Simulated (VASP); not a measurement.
# Adsorption of SiH3Cl on the (1 1 1) face of CuI, part 3 of 7

Does SiH3Cl stick to the (1 1 1) face of CuI, and does it stay whole? The molecule starts over a bridge site, upright. The start is a cell from a database of measured crystal structures.

VASP 6.6.1, plane waves and PAW; the level of theory is named at each step.

So far. Step 2 (Relaxing the slab): The run ended after 17 ionic steps, 0.324 eV below its first step, once the forces on the free atoms met EDIFFG = -0.03. Step 3 (Potential and states of the slab): The vacuum level lies 5.35 eV above the highest filled level at the upper face; the two faces differ by 1.52 eV, the step that the slab's dipole of 0.535 e·Å makes.

The database entry behind the starting cell differs from later determinations by our own check (about 0.15 % long (mineral sample)), so it need not match the best structure at ambient conditions.

## (4) The free molecule

This step: LDA; plane waves and PAW (Si, Cl, H) (VASP 6.6.1).

System of this step: SiH3Cl. The cell holds 5 atoms: 1 Si, 1 Cl and 3 H. Its edges and angles: a = 14.000 Å, b = 14.500 Å, c = 15.000 Å, α = 90.0°, β = 90.0°, γ = 90.0°. Vacuum lies along a, b and c.

The adsorption energy needs the molecule on its own, relaxed in a large box with the same cutoff and functional.

Contents of INCAR:

```
SYSTEM = SiH3Cl
PREC = Normal
ENCUT = 300
EDIFF = 1E-05
NELM = 120
ISMEAR = 0
SIGMA = 0.01
LREAL = Auto
ALGO = Fast
GGA = CA
NBANDS = 13
LORBIT = 11
LWAVE = .FALSE.
LCHARG = .FALSE.
NCORE = 4
IBRION = 2
NSW = 40
ISIF = 2
EDIFFG = -0.03
POTIM = 0.4
MAXMIX = 40
ISYM = 0
```

Contents of POSCAR:

```
SiH3Cl
1.0
   14.0000000000      0.0000000000      0.0000000000
    0.0000000000     14.5000000000      0.0000000000
    0.0000000000      0.0000000000     15.0000000000
Si Cl H
1 1 3
Direct
    0.5129110900      0.5122781600      0.5534533400
    0.5129110900      0.5122781600      0.4138666600
    0.5387404000      0.4199708800      0.5861333400
    0.4172051300      0.5368347000      0.5861333400
    0.5827948700      0.5800291200      0.5861333400
```

Contents of KPOINTS:

```
Automatic mesh
0
Gamma
1 1 1
0 0 0
```

PAW data sets: Si, Cl and H (LDA family, release 64).

The run is started by

```
$ mpirun -np 4 vasp_gam
```

The log of the run:

```text
[banner, memory and clock lines left out]
running    4 mpi-ranks, on    1 nodes
 distrk:  each k-point on    4 cores,    1 groups
 distr:  one band on    4 cores,    1 groups

 POSCAR found type information on POSCAR SiClH
 POSCAR found :  3 types and       5 ions
|                                                                             |
|               ----> ADVICE to this user running VASP <----                  |
|                                                                             |
|     You have a (more or less) 'small supercell' and for smaller cells       |
|     it is recommended to use the reciprocal-space projection scheme!        |
|     The real-space optimization is not efficient for small cells and it     |
|     is also less accurate ...                                               |
|     Therefore, set LREAL=.FALSE. in the INCAR file.                         |
|                                                                             |

 LDA part: xc-table for (Slater(with rela. corr.)+CA(PZ))
 , standard interpolation
 POSCAR, INCAR and KPOINTS ok, starting setup
 FFT: planning ... GRIDC
 FFT: planning ... GRID_SOFT
 FFT: planning ... GRID
 WAVECAR not read
 entering main loop
       N       E                     dE             d eps       ncg     rms          rms(c)
DAV:   1     0.487811865994E+02    0.48781E+02   -0.26654E+03    42   0.346E+02
DAV:   2    -0.134623044041E+02   -0.62243E+02   -0.62132E+02    47   0.893E+01
DAV:   3    -0.205439991114E+02   -0.70817E+01   -0.70581E+01    36   0.393E+01
DAV:   4    -0.207337504769E+02   -0.18975E+00   -0.18960E+00    44   0.703E+00
DAV:   5    -0.207342450309E+02   -0.49455E-03   -0.49451E-03    39   0.412E-01    0.917E+00
RMM:   6    -0.198243462993E+02    0.90990E+00   -0.50538E-01    26   0.348E+00    0.532E+00
RMM:   7    -0.194049989936E+02    0.41935E+00   -0.12452E+00    26   0.548E+00    0.816E-01
RMM:   8    -0.194084411210E+02   -0.34421E-02   -0.65836E-02    26   0.166E+00    0.269E-01
RMM:   9    -0.194068924307E+02    0.15487E-02   -0.17598E-02    26   0.734E-01    0.136E-01
RMM:  10    -0.194101437053E+02   -0.32513E-02   -0.64170E-03    26   0.434E-01    0.131E-01
RMM:  11    -0.194100444555E+02    0.99250E-04   -0.17807E-03    26   0.231E-01    0.565E-02
RMM:  12    -0.194124808967E+02   -0.24364E-02   -0.68638E-04    27   0.143E-01    0.291E-02
RMM:  13    -0.194154156656E+02   -0.29348E-02   -0.83506E-04    26   0.124E-01    0.298E-02
RMM:  14    -0.194157268172E+02   -0.31115E-03   -0.15305E-04    24   0.570E-02    0.196E-02
RMM:  15    -0.194179395008E+02   -0.22127E-02   -0.34479E-04    26   0.801E-02    0.911E-03
RMM:  16    -0.194182374993E+02   -0.29800E-03   -0.89307E-05    24   0.347E-02    0.636E-03
RMM:  17    -0.194185701883E+02   -0.33269E-03   -0.50786E-05    24   0.281E-02    0.786E-03
RMM:  18    -0.194187344318E+02   -0.16424E-03   -0.22465E-05    21   0.186E-02    0.290E-03
RMM:  19    -0.194187873460E+02   -0.52914E-04   -0.73451E-06    19   0.101E-02    0.138E-03
RMM:  20    -0.194188124242E+02   -0.25078E-04   -0.25515E-06    17   0.661E-03    0.186E-03
RMM:  21    -0.194188201032E+02   -0.76790E-05   -0.49027E-07    14   0.430E-03
   1 F= -.19418820E+02 E0= -.19418820E+02  d E =-.194188E+02
 curvature:   0.00 expect dE= 0.000E+00 dE for cont linesearch  0.000E+00
 trial: gam= 0.00000 g(F)=  0.747E-01 g(S)=  0.000E+00 ort = 0.000E+00 (trialstep = 0.100E+01)
 search vector abs. value=  0.747E-01
 bond charge predicted
       N       E                     dE             d eps       ncg     rms          rms(c)
DAV:   1    -0.194346995738E+02   -0.15887E-01   -0.31155E+00    31   0.980E+00    0.235E+00
RMM:   2    -0.194479546215E+02   -0.13255E-01   -0.24479E-01    26   0.311E+00    0.114E+00
RMM:   3    -0.194395644014E+02    0.83902E-02   -0.43885E-02    26   0.132E+00    0.419E-01
RMM:   4    -0.194418348536E+02   -0.22705E-02   -0.20923E-02    26   0.816E-01    0.292E-01
RMM:   5    -0.194422106651E+02   -0.37581E-03   -0.19268E-03    26   0.309E-01    0.185E-01
RMM:   6    -0.194422525939E+02   -0.41929E-04   -0.13540E-03    27   0.201E-01    0.124E-01
RMM:   7    -0.194426089808E+02   -0.35639E-03   -0.36195E-04    26   0.104E-01    0.373E-02
RMM:   8    -0.194427448868E+02   -0.13591E-03   -0.11938E-04    26   0.575E-02    0.425E-02
RMM:   9    -0.194429726805E+02   -0.22779E-03   -0.51731E-05    24   0.378E-02    0.176E-02
RMM:  10    -0.194430817260E+02   -0.10905E-03   -0.29608E-05    22   0.251E-02    0.202E-02
RMM:  11    -0.194431394141E+02   -0.57688E-04   -0.24585E-05    22   0.248E-02    0.685E-03
RMM:  12    -0.194431626471E+02   -0.23233E-04   -0.65493E-06    19   0.133E-02    0.781E-03
RMM:  13    -0.194431779358E+02   -0.15289E-04   -0.35474E-06    19   0.944E-03    0.135E-03
RMM:  14    -0.194431825247E+02   -0.45889E-05   -0.72173E-07    15   0.502E-03
   2 F= -.19443183E+02 E0= -.19443183E+02  d E =-.243624E-01
[...]
3 F= -.19446998E+02 E0= -.19446998E+02  d E =-.281775E-01
[...]
4 F= -.19450539E+02 E0= -.19450539E+02  d E =-.354115E-02
 ZBRENT: can't locate minimum, use default step
 trial-energy change:   -0.003541  1 .order   -0.003561   -0.004006   -0.003115
 step:   3.7897(harm=  4.2603)  dis= 0.02306  next Energy=   -19.456005 (dE=-0.901E-02)
 bond charge predicted
       N       E                     dE             d eps       ncg     rms          rms(c)
DAV:   1    -0.194549989909E+02   -0.44663E-02   -0.67679E-01    31   0.538E+00    0.459E-01
RMM:   2    -0.194553972578E+02   -0.39827E-03   -0.19229E-02    26   0.961E-01    0.196E-01
RMM:   3    -0.194558300309E+02   -0.43277E-03   -0.49269E-03    26   0.418E-01    0.114E-01
RMM:   4    -0.194558233384E+02    0.66925E-05   -0.88880E-04    27   0.202E-01    0.755E-02
RMM:   5    -0.194558430615E+02   -0.19723E-04   -0.17442E-04    26   0.902E-02    0.658E-02
RMM:   6    -0.194558487176E+02   -0.56561E-05   -0.32832E-05    22   0.398E-02
   5 F= -.19455849E+02 E0= -.19455849E+02  d E =-.885110E-02
 curvature:  -2.21 expect dE=-0.928E-04 dE for cont linesearch -0.492E-04
 trial: gam=-0.06078 g(F)=  0.421E-04 g(S)=  0.000E+00 ort = 0.316E-03 (trialstep = 0.152E+01)
 search vector abs. value=  0.202E-04
 reached required accuracy - stopping structural energy minimisation
```

Run time: 11 s. Hardware: 4 MPI ranks of AMD EPYC 7R43, shared host; peak memory 0.73 GiB; 43 s of CPU time.

From OUTCAR (step 4):

```text
 Found      1 irreducible k-points:

   k-points           NKPTS =      1   k-points in BZ     NKDIM =      1   number of bands    NBANDS=     13

   dimension x,y,z NGX =    60 NGY =   64 NGZ =   64
   dimension x,y,z NGXF=   120 NGYF=  128 NGZF=  128

   ENCUT  =  300.0 eV  22.05 Ry    4.70 a.u.  19.77 20.48 21.18*2*pi/ulx,y,z

   NELECT =      14.0000    total number of electrons

 E-fermi :  -7.5140

 k-point     1 :       0.0000    0.0000    0.0000
  band No.  band energies     occupation
    ...
      3      -9.6969      2.00000
      4      -9.2881      2.00000
      5      -9.2876      2.00000
      6      -7.6050      2.00000
      7      -7.6046      2.00000
      8      -1.2486      0.00000
      9      -0.5263      0.00000
     10      -0.0554      0.00000
     11      -0.0423      0.00000
     12       0.2037      0.00000
    ...

  Total       -0.5688691     -0.5722079     -0.6923091     -0.0036256      0.0019449     -0.0032498
  in kB       -0.2993199     -0.3010767     -0.3642699     -0.0019076      0.0010234     -0.0017100
  external PRESSURE =      -0.3215555 kB  Pullay stress =       0.0000000 kB

  energy-cutoff  :      300.00
  volume of cell :     3045.00
      direct lattice vectors                 reciprocal lattice vectors
    14.000000000  0.000000000  0.000000000     0.071428571  0.000000000  0.000000000
     0.000000000 14.500000000  0.000000000     0.000000000  0.068965517  0.000000000
     0.000000000  0.000000000 15.000000000     0.000000000  0.000000000  0.066666667

 POSITION                                       TOTAL-FORCE (eV/Angst)
 -----------------------------------------------------------------------------------
      7.18079      7.42789      8.29968         0.000881     -0.001541      0.010290
      7.18099      7.42884      6.25383        -0.001938      0.001544      0.023865
      7.54927      6.06310      8.77741        -0.000538      0.002073     -0.012790
      5.81458      7.79083      8.77743         0.002313     -0.000934     -0.011186
      8.17824      8.42951      8.77745        -0.000717     -0.001141     -0.010179
 -----------------------------------------------------------------------------------
    total drift:                               -0.000390      0.000806     -0.012606

  FREE ENERGIE OF THE ION-ELECTRON SYSTEM (eV)
  ---------------------------------------------------
  free  energy   TOTEN  =       -19.4558487176 eV

  energy  without entropy=      -19.4558487176  energy(sigma->0) =      -19.45584872

 total charge
# of ion       s       p       d       tot
------------------------------------------
    1        0.733   0.998   0.000   1.731
    2        1.595   3.543   0.000   5.139
    3        0.560   0.013   0.000   0.573
    4        0.560   0.013   0.000   0.573
    5        0.560   0.013   0.000   0.573
--------------------------------------------------
tot          4.009   4.579   0.000   8.587

[... 1 part as in an earlier step ...]

[... 3 further parts left out ...]
```

CONTCAR:

```
SiH3Cl
   1.00000000000000
    14.0000000000000000    0.0000000000000000    0.0000000000000000
     0.0000000000000000   14.5000000000000000    0.0000000000000000
     0.0000000000000000    0.0000000000000000   15.0000000000000000
  Si              Cl              H
     1     1     3
Direct
     0.5129137847043427    0.5122681906406725    0.5533120516059031
     0.5129277455321023    0.5123334744521317    0.4169221203995675
     0.5392338087593839    0.4181449227919487    0.5851608894658924
     0.4153272964017324    0.5372987181094920    0.5851617214281866
     0.5841599446024465    0.5813457140057569    0.5851632371004548
```

Relaxation path:

```csv
step,energy less that of the first step (eV),largest force (eV/Å)
1,0.0000,0.8850
2,-0.0244,0.6376
3,-0.0282,0.2082
4,-0.0317,0.1606
5,-0.0370,0.0240
```

The atoms that moved most (Å):

```csv
atom,dx,dy,dz,length
Cl2,0.000,0.001,0.046,0.046
H3,0.007,-0.026,-0.015,0.031
H4,-0.026,0.007,-0.015,0.031
H5,0.019,0.019,-0.015,0.031
```

Final coordinates:

```xyz
5
Lattice="14.0000 0.0000 0.0000 0.0000 14.5000 0.0000 0.0000 0.0000 15.0000" Properties=species:S:1:pos:R:3
Si    7.1808    7.4279    8.2997
Cl    7.1810    7.4288    6.2538
H     7.5493    6.0631    8.7774
H     5.8146    7.7908    8.7774
H     8.1782    8.4295    8.7774
```

Numbers from this step:

| Property | Result |
| --- | --- |
| electronic cycles | 54 |
| electrons | 14 |
| free energy (TOTEN) | -19.46 eV |
| gap between the highest filled and lowest empty level | 6.356 eV |

The run ended after 5 ionic steps, 0.037 eV below its first step, once the forces on the free atoms met EDIFFG = -0.03.

Energy at zero smearing: -19.45585 eV.

(Part 3 of 7 ends here.)

[Lines on the potential files, build, host, timing and source positions are cut from VASP's logs without a mark.]

[Logs are printed without paths, hosts, clocks, repeated set-up lines and the standing remarks that a program may print on its own settings, such as how far it seeks lower states.]

[Hosts, paths, dates, database ids (printed as entryN), source tags and the programs' standing remarks are cut or masked in the printed files.]

[Runs that stopped without an error message from VASP are left out.]

[In band tables of VASP the shares of atoms and orbitals are scaled to a sum of 1 inside the atoms' spheres.]
